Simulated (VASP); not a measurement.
# DyTe (Fm-3m) in VASP: a series of runs, part 3 of 6

VASP 6.6.1. The steps go on from the part before.

## (12) Equation of state, PBE, collinear spin, ferromagnetic start, 27.41 Å³/atom

INCAR reads:

```
SYSTEM = DyTe
PREC     = Accurate       ! precision mode
ENCUT    = 460            ! plane-wave cutoff, eV
EDIFF    = 1E-6           ! SCF threshold, eV
ISMEAR   = 0              ! smearing method
SIGMA    = 0.05           ! smearing width, eV
LREAL    = .FALSE.        ! projectors in reciprocal space
LASPH    = .TRUE.         ! aspherical terms in the spheres
NELM     = 100            ! most SCF steps
ALGO     = Normal         ! electronic algorithm
ISIF     = 2              ! what is computed and relaxed
LWAVE    = .FALSE.        ! write WAVECAR
LCHARG   = .FALSE.        ! write CHGCAR
ISPIN    = 2              ! spin polarisation
MAGMOM   = 5 0            ! initial moments
LORBIT   = 11             ! projections on sites
LMAXMIX  = 6              ! l up to which the mixer works
GGA      = PE             ! functional
ADDGRID  = .FALSE.
```

KPOINTS reads:

```
Automatic mesh
0
G
  3 3 3
  0 0 0
```

POSCAR reads:

```
DyTe
1.0
    0.0000000000      3.0152302195      3.0152302195
    3.0152302195      0.0000000000      3.0152302195
    3.0152302195      3.0152302195      0.0000000000
Dy Te
1 1
Direct
    0.0000000000      0.0000000000      0.0000000000
    0.5000000000      0.5000000000      0.5000000000
```

Potentials or basis: VASP PAW PBE potentials, release 64 (Dy, Te).

Launch:

```console
> cat potpaw_PBE.64/Dy/POTCAR potpaw_PBE.64/Te/POTCAR > POTCAR
> mpirun -np 1 vasp_std > vasp.out
```

Run time: 31 s. Hardware: 1 thread of Intel Xeon Platinum 8559C (Emerald Rapids), shared host; peak memory 0.19 GiB.

The run converged, but some of its settings lie outside the range that counts as converged, so its numbers aren't taken as properties of the crystal.

Results:

| Property | Result |
| --- | --- |
| Free energy | -13.9992 eV |
| Pressure | 7.9 GPa |
| Band gap on the k mesh | none (metal or under the smearing width) |
| Net moment | 4.44 μB per cell |
| Site moments | Dy +4.38; Te -0.01 μB |
| Valence electrons inside the program's atomic spheres | Dy 17.86; Te 3.58 |

Caveat: the k mesh is coarse (spacing up to 0.60 Å⁻¹), so the values aren't converged; the magnetic or orbital state may not be the lowest; spin-orbit coupling is left out, which moves the levels of the heavy elements; without U or exact exchange the f levels are misplaced, which can shift volumes.

## (13) Equation of state, PBE, collinear spin, ferromagnetic start, 29.11 Å³/atom

INCAR is that of step 12.

KPOINTS is that of step 12.

POSCAR reads:

```
DyTe
1.0
    0.0000000000      3.0761603773      3.0761603773
    3.0761603773      0.0000000000      3.0761603773
    3.0761603773      3.0761603773      0.0000000000
Dy Te
1 1
Direct
    0.0000000000      0.0000000000      0.0000000000
    0.5000000000      0.5000000000      0.5000000000
```

Launch:

```console
> cat potpaw_PBE.64/Dy/POTCAR potpaw_PBE.64/Te/POTCAR > POTCAR
> mpirun -np 1 vasp_std > vasp.out
```

It took 19 s on 1 thread of Intel Xeon Platinum 8559C (Emerald Rapids), shared host; peak memory 0.18 GiB.

These settings aren't checked as converged: the numbers below hold their error.

What came out:

```
Free energy                                           : -14.1215 eV
Pressure                                              : 3.5 GPa
Band gap on the k mesh                                : none (metal or under the smearing width)
Net moment                                            : 4.44 μB per cell
Site moments                                          : Dy +4.38; Te -0.01 μB
Valence electrons inside the program's atomic spheres : Dy 17.82; Te 3.55
```

Caveat: the k mesh is coarse (spacing up to 0.59 Å⁻¹), so the values aren't converged; the magnetic or orbital state may not be the lowest; spin-orbit coupling is left out, which moves the levels of the heavy elements; without U or exact exchange the f levels are misplaced, which can shift volumes.

## (14) Equation of state, PBE, collinear spin, ferromagnetic start, 27.41 Å³/atom

Edit INCAR of step 13 so:

```diff
@@ -2,3 +2,3 @@
 PREC     = Accurate       ! precision mode
-ENCUT    = 460            ! plane-wave cutoff, eV
+ENCUT    = 280            ! plane-wave cutoff, eV
 EDIFF    = 1E-6           ! SCF threshold, eV
```

KPOINTS reads:

```
Automatic mesh
0
G
  4 4 4
  0 0 0
```

POSCAR reads:

```
DyTe
1.0
    0.0000000000      3.0152302195      3.0152302195
    3.0152302195      0.0000000000      3.0152302195
    3.0152302195      3.0152302195      0.0000000000
Dy Te
1 1
Direct
    0.0000000000      0.0000000000      0.0000000000
    0.5000000000      0.5000000000      0.5000000000
```

Launch:

```console
> cat potpaw_PBE.64/Dy/POTCAR potpaw_PBE.64/Te/POTCAR > POTCAR
> mpirun -np 1 vasp_std > vasp.out
```

Run time: 29 s. Hardware: 1 thread of Intel Xeon Platinum 8559C (Emerald Rapids), shared host; peak memory 0.15 GiB.

The run converged, but a check on its numbers failed (symmetry, net force, bounds or a known fault of this set-up), so they aren't taken as properties of the crystal.

Caveat: the k mesh is coarse (spacing up to 0.45 Å⁻¹), so the values aren't converged; the cutoff lies under the usual one of these potentials, so the numbers hold a large basis-set error; the magnetic or orbital state may not be the lowest; spin-orbit coupling is left out, which moves the levels of the heavy elements; without U or exact exchange the f levels are misplaced, which can shift volumes.

## (15) Equation of state, PBE, collinear spin, ferromagnetic start, 29.11 Å³/atom

INCAR is that of step 14.

KPOINTS is that of step 14.

POSCAR reads:

```
DyTe
1.0
    0.0000000000      3.0761603773      3.0761603773
    3.0761603773      0.0000000000      3.0761603773
    3.0761603773      3.0761603773      0.0000000000
Dy Te
1 1
Direct
    0.0000000000      0.0000000000      0.0000000000
    0.5000000000      0.5000000000      0.5000000000
```

Potentials or basis: VASP PAW PBE potentials, release 64 (Dy, Te).

Launch:

```console
> cat potpaw_PBE.64/Dy/POTCAR potpaw_PBE.64/Te/POTCAR > POTCAR
> mpirun -np 1 vasp_std > vasp.out
```

Wall time 31 s (1 thread of Intel Xeon Platinum 8559C (Emerald Rapids), shared host); peak memory 0.15 GiB.

The run converged, but a check on its numbers failed (symmetry, net force, bounds or a known fault of this set-up), so they aren't taken as properties of the crystal.

Caveat: the k mesh is coarse (spacing up to 0.44 Å⁻¹), so the values aren't converged; the cutoff lies under the usual one of these potentials, so the numbers hold a large basis-set error; the magnetic or orbital state may not be the lowest; spin-orbit coupling is left out, which moves the levels of the heavy elements; without U or exact exchange the f levels are misplaced, which can shift volumes.

## (16) Equation of state, PBE, collinear spin, ferromagnetic start, 27.41 Å³/atom

Edit INCAR of step 15 so:

```diff
@@ -2,3 +2,3 @@
 PREC     = Accurate       ! precision mode
-ENCUT    = 280            ! plane-wave cutoff, eV
+ENCUT    = 520            ! plane-wave cutoff, eV
 EDIFF    = 1E-6           ! SCF threshold, eV
```

KPOINTS reads:

```
Automatic mesh
0
G
  3 3 3
  0 0 0
```

POSCAR reads:

```
DyTe
1.0
    0.0000000000      3.0152302195      3.0152302195
    3.0152302195      0.0000000000      3.0152302195
    3.0152302195      3.0152302195      0.0000000000
Dy Te
1 1
Direct
    0.0000000000      0.0000000000      0.0000000000
    0.5000000000      0.5000000000      0.5000000000
```

Launch:

```console
> cat potpaw_PBE.64/Dy/POTCAR potpaw_PBE.64/Te/POTCAR > POTCAR
> mpirun -np 1 vasp_std > vasp.out
```

Wall time 37 s (1 thread of Intel Xeon Platinum 8559C (Emerald Rapids), shared host); peak memory 0.2 GiB.

These settings aren't checked as converged: the numbers below hold their error.

What came out:

| Property | Result |
| --- | --- |
| Free energy | -14.0027 eV |
| Pressure | 8.1 GPa |
| Band gap on the k mesh | none (metal or under the smearing width) |
| Net moment | 4.44 μB per cell |
| Site moments | Dy +4.38; Te -0.01 μB |
| Valence electrons inside the program's atomic spheres | Dy 17.86; Te 3.58 |

Caveat: the k mesh is coarse (spacing up to 0.60 Å⁻¹), so the values aren't converged; the magnetic or orbital state may not be the lowest; spin-orbit coupling is left out, which moves the levels of the heavy elements; without U or exact exchange the f levels are misplaced, which can shift volumes.

## (17) Equation of state, PBE, collinear spin, ferromagnetic start, 29.11 Å³/atom

INCAR is that of step 16.

KPOINTS is that of step 16.

POSCAR reads:

```
DyTe
1.0
    0.0000000000      3.0761603773      3.0761603773
    3.0761603773      0.0000000000      3.0761603773
    3.0761603773      3.0761603773      0.0000000000
Dy Te
1 1
Direct
    0.0000000000      0.0000000000      0.0000000000
    0.5000000000      0.5000000000      0.5000000000
```

Launch:

```console
> cat potpaw_PBE.64/Dy/POTCAR potpaw_PBE.64/Te/POTCAR > POTCAR
> mpirun -np 1 vasp_std > vasp.out
```

It took 32 s on 1 thread of Intel Xeon Platinum 8559C (Emerald Rapids), shared host; peak memory 0.2 GiB.

These settings aren't checked as converged: the numbers below hold their error.

What came out:

```
Free energy                                           : -14.1254 eV
Pressure                                              : 3.7 GPa
Band gap on the k mesh                                : none (metal or under the smearing width)
Net moment                                            : 4.44 μB per cell
Site moments                                          : Dy +4.38; Te -0.01 μB
Valence electrons inside the program's atomic spheres : Dy 17.82; Te 3.55
```

Caveat: the k mesh is coarse (spacing up to 0.59 Å⁻¹), so the values aren't converged; the magnetic or orbital state may not be the lowest; spin-orbit coupling is left out, which moves the levels of the heavy elements; without U or exact exchange the f levels are misplaced, which can shift volumes.

## (18) Equation of state, PBE, collinear spin, ferromagnetic start, 27.41 Å³/atom

Edit INCAR of step 17 so:

```diff
@@ -2,3 +2,3 @@
 PREC     = Accurate       ! precision mode
-ENCUT    = 520            ! plane-wave cutoff, eV
+ENCUT    = 340            ! plane-wave cutoff, eV
 EDIFF    = 1E-6           ! SCF threshold, eV
```

KPOINTS reads:

```
Automatic mesh
0
G
  4 4 4
  0 0 0
```

POSCAR reads:

```
DyTe
1.0
    0.0000000000      3.0152302195      3.0152302195
    3.0152302195      0.0000000000      3.0152302195
    3.0152302195      3.0152302195      0.0000000000
Dy Te
1 1
Direct
    0.0000000000      0.0000000000      0.0000000000
    0.5000000000      0.5000000000      0.5000000000
```

Potentials or basis: VASP PAW PBE potentials, release 64 (Dy, Te).

Launch:

```console
> cat potpaw_PBE.64/Dy/POTCAR potpaw_PBE.64/Te/POTCAR > POTCAR
> mpirun -np 1 vasp_std > vasp.out
```

It took 33 s on 1 thread of Intel Xeon Platinum 8559C (Emerald Rapids), shared host; peak memory 0.17 GiB.

The run converged, but some of its settings lie outside the range that counts as converged, so its numbers aren't taken as properties of the crystal.

Results:

```
Free energy                                           : -13.9334 eV
Band gap on the k mesh                                : none (metal or under the smearing width)
Net moment                                            : 4.28 μB per cell
Site moments                                          : Dy +4.30; Te -0.02 μB
Valence electrons inside the program's atomic spheres : Dy 17.88; Te 3.58
```

Caveat: the k mesh is coarse (spacing up to 0.45 Å⁻¹), so the values aren't converged; the cutoff is under 1.25 times the usual one of these potentials, so pressure, stress and relaxed cells hold a basis-set (Pulay) error; the magnetic or orbital state may not be the lowest; spin-orbit coupling is left out, which moves the levels of the heavy elements; without U or exact exchange the f levels are misplaced, which can shift volumes.

## (19) Equation of state, PBE, collinear spin, ferromagnetic start, 29.11 Å³/atom

INCAR is that of step 18.

KPOINTS is that of step 18.

POSCAR reads:

```
DyTe
1.0
    0.0000000000      3.0761603773      3.0761603773
    3.0761603773      0.0000000000      3.0761603773
    3.0761603773      3.0761603773      0.0000000000
Dy Te
1 1
Direct
    0.0000000000      0.0000000000      0.0000000000
    0.5000000000      0.5000000000      0.5000000000
```

Launch:

```console
> cat potpaw_PBE.64/Dy/POTCAR potpaw_PBE.64/Te/POTCAR > POTCAR
> mpirun -np 1 vasp_std > vasp.out
```

Wall time 32 s (1 thread of Intel Xeon Platinum 8559C (Emerald Rapids), shared host); peak memory 0.18 GiB.

The run converged, but some of its settings lie outside the range that counts as converged, so its numbers aren't taken as properties of the crystal.

Results:

- Free energy: -14.0603 eV
- Band gap on the k mesh: none (metal or under the smearing width)
- Net moment: 4.28 μB per cell
- Site moments: Dy +4.29; Te -0.02 μB
- Valence electrons inside the program's atomic spheres: Dy 17.83; Te 3.54

Caveat: the k mesh is coarse (spacing up to 0.44 Å⁻¹), so the values aren't converged; the cutoff is under 1.25 times the usual one of these potentials, so pressure, stress and relaxed cells hold a basis-set (Pulay) error; the magnetic or orbital state may not be the lowest; spin-orbit coupling is left out, which moves the levels of the heavy elements; without U or exact exchange the f levels are misplaced, which can shift volumes.

## (20) Equation of state, PBE, collinear spin, ferromagnetic start, 27.41 Å³/atom

Edit INCAR of step 19 so:

```diff
@@ -2,3 +2,3 @@
 PREC     = Accurate       ! precision mode
-ENCUT    = 340            ! plane-wave cutoff, eV
+ENCUT    = 650            ! plane-wave cutoff, eV
 EDIFF    = 1E-6           ! SCF threshold, eV
```

KPOINTS reads:

```
Automatic mesh
0
G
  3 3 3
  0 0 0
```

POSCAR reads:

```
DyTe
1.0
    0.0000000000      3.0152302195      3.0152302195
    3.0152302195      0.0000000000      3.0152302195
    3.0152302195      3.0152302195      0.0000000000
Dy Te
1 1
Direct
    0.0000000000      0.0000000000      0.0000000000
    0.5000000000      0.5000000000      0.5000000000
```

Launch:

```console
> cat potpaw_PBE.64/Dy/POTCAR potpaw_PBE.64/Te/POTCAR > POTCAR
> mpirun -np 1 vasp_std > vasp.out
```

Wall time 45 s (1 thread of Intel Xeon Platinum 8559C (Emerald Rapids), shared host); peak memory 0.24 GiB.

The run converged, but some of its settings lie outside the range that counts as converged, so its numbers aren't taken as properties of the crystal.

What came out:

```
Free energy                                           : -14.0046 eV
Pressure                                              : 8.0 GPa
Band gap on the k mesh                                : none (metal or under the smearing width)
Net moment                                            : 4.44 μB per cell
Site moments                                          : Dy +4.38; Te -0.01 μB
Valence electrons inside the program's atomic spheres : Dy 17.86; Te 3.58
```

Caveat: the k mesh is coarse (spacing up to 0.60 Å⁻¹), so the values aren't converged; the magnetic or orbital state may not be the lowest; spin-orbit coupling is left out, which moves the levels of the heavy elements; without U or exact exchange the f levels are misplaced, which can shift volumes.

## (21) Equation of state, PBE, collinear spin, ferromagnetic start, 29.11 Å³/atom

INCAR is that of step 20.

KPOINTS is that of step 20.

POSCAR reads:

```
DyTe
1.0
    0.0000000000      3.0761603773      3.0761603773
    3.0761603773      0.0000000000      3.0761603773
    3.0761603773      3.0761603773      0.0000000000
Dy Te
1 1
Direct
    0.0000000000      0.0000000000      0.0000000000
    0.5000000000      0.5000000000      0.5000000000
```

Potentials or basis: VASP PAW PBE potentials, release 64 (Dy, Te).

Launch:

```console
> cat potpaw_PBE.64/Dy/POTCAR potpaw_PBE.64/Te/POTCAR > POTCAR
> mpirun -np 1 vasp_std > vasp.out
```

It took 42 s on 1 thread of Intel Xeon Platinum 8559C (Emerald Rapids), shared host; peak memory 0.25 GiB.

The run converged, but some of its settings lie outside the range that counts as converged, so its numbers aren't taken as properties of the crystal.

What came out:

```
Free energy                                           : -14.1272 eV
Pressure                                              : 3.7 GPa
Band gap on the k mesh                                : none (metal or under the smearing width)
Net moment                                            : 4.44 μB per cell
Site moments                                          : Dy +4.38; Te -0.01 μB
Valence electrons inside the program's atomic spheres : Dy 17.82; Te 3.55
```

Caveat: the k mesh is coarse (spacing up to 0.59 Å⁻¹), so the values aren't converged; the magnetic or orbital state may not be the lowest; spin-orbit coupling is left out, which moves the levels of the heavy elements; without U or exact exchange the f levels are misplaced, which can shift volumes.

## (22) Equation of state, PBE, collinear spin, ferromagnetic start, 27.41 Å³/atom

Edit INCAR of step 21 so:

```diff
@@ -2,3 +2,3 @@
 PREC     = Accurate       ! precision mode
-ENCUT    = 650            ! plane-wave cutoff, eV
+ENCUT    = 400            ! plane-wave cutoff, eV
 EDIFF    = 1E-6           ! SCF threshold, eV
```

KPOINTS reads:

```
Automatic mesh
0
G
  4 4 4
  0 0 0
```

POSCAR reads:

```
DyTe
1.0
    0.0000000000      3.0152302195      3.0152302195
    3.0152302195      0.0000000000      3.0152302195
    3.0152302195      3.0152302195      0.0000000000
Dy Te
1 1
Direct
    0.0000000000      0.0000000000      0.0000000000
    0.5000000000      0.5000000000      0.5000000000
```

Launch:

```console
> cat potpaw_PBE.64/Dy/POTCAR potpaw_PBE.64/Te/POTCAR > POTCAR
> mpirun -np 1 vasp_std > vasp.out
```

Run time: 48 s. Hardware: 1 thread of Intel Xeon Platinum 8559C (Emerald Rapids), shared host; peak memory 0.18 GiB.

The run converged, but some of its settings lie outside the range that counts as converged, so its numbers aren't taken as properties of the crystal.

Results:

```yaml
Free_energy: -13.9452 eV
Pressure: 7.7 GPa
Band_gap_on_the_k_mesh: none (metal or under the smearing width)
Net_moment: 4.28 μB per cell
Site_moments: Dy +4.30; Te -0.02 μB
Valence_electrons_inside_the_program's_atomic_spheres: Dy 17.89; Te 3.57
```

Caveat: the k mesh is coarse (spacing up to 0.45 Å⁻¹), so the values aren't converged; the cutoff is under 1.25 times the usual one of these potentials, so pressure, stress and relaxed cells hold a basis-set (Pulay) error; the magnetic or orbital state may not be the lowest; spin-orbit coupling is left out, which moves the levels of the heavy elements; without U or exact exchange the f levels are misplaced, which can shift volumes.

## (23) Equation of state, PBE, collinear spin, ferromagnetic start, 29.11 Å³/atom

INCAR is that of step 22.

KPOINTS is that of step 22.

POSCAR reads:

```
DyTe
1.0
    0.0000000000      3.0761603773      3.0761603773
    3.0761603773      0.0000000000      3.0761603773
    3.0761603773      3.0761603773      0.0000000000
Dy Te
1 1
Direct
    0.0000000000      0.0000000000      0.0000000000
    0.5000000000      0.5000000000      0.5000000000
```

Launch:

```console
> cat potpaw_PBE.64/Dy/POTCAR potpaw_PBE.64/Te/POTCAR > POTCAR
> mpirun -np 1 vasp_std > vasp.out
```

Wall time 41 s (1 thread of Intel Xeon Platinum 8559C (Emerald Rapids), shared host); peak memory 0.18 GiB.

The run converged, but some of its settings lie outside the range that counts as converged, so its numbers aren't taken as properties of the crystal.

What came out:

```
Free energy                                           : -14.0702 eV
Pressure                                              : 3.6 GPa
Band gap on the k mesh                                : none (metal or under the smearing width)
Net moment                                            : 4.28 μB per cell
Site moments                                          : Dy +4.29; Te -0.02 μB
Valence electrons inside the program's atomic spheres : Dy 17.85; Te 3.54
```

Caveat: the k mesh is coarse (spacing up to 0.44 Å⁻¹), so the values aren't converged; the cutoff is under 1.25 times the usual one of these potentials, so pressure, stress and relaxed cells hold a basis-set (Pulay) error; the magnetic or orbital state may not be the lowest; spin-orbit coupling is left out, which moves the levels of the heavy elements; without U or exact exchange the f levels are misplaced, which can shift volumes.

(Continued in part 4 of 6.)
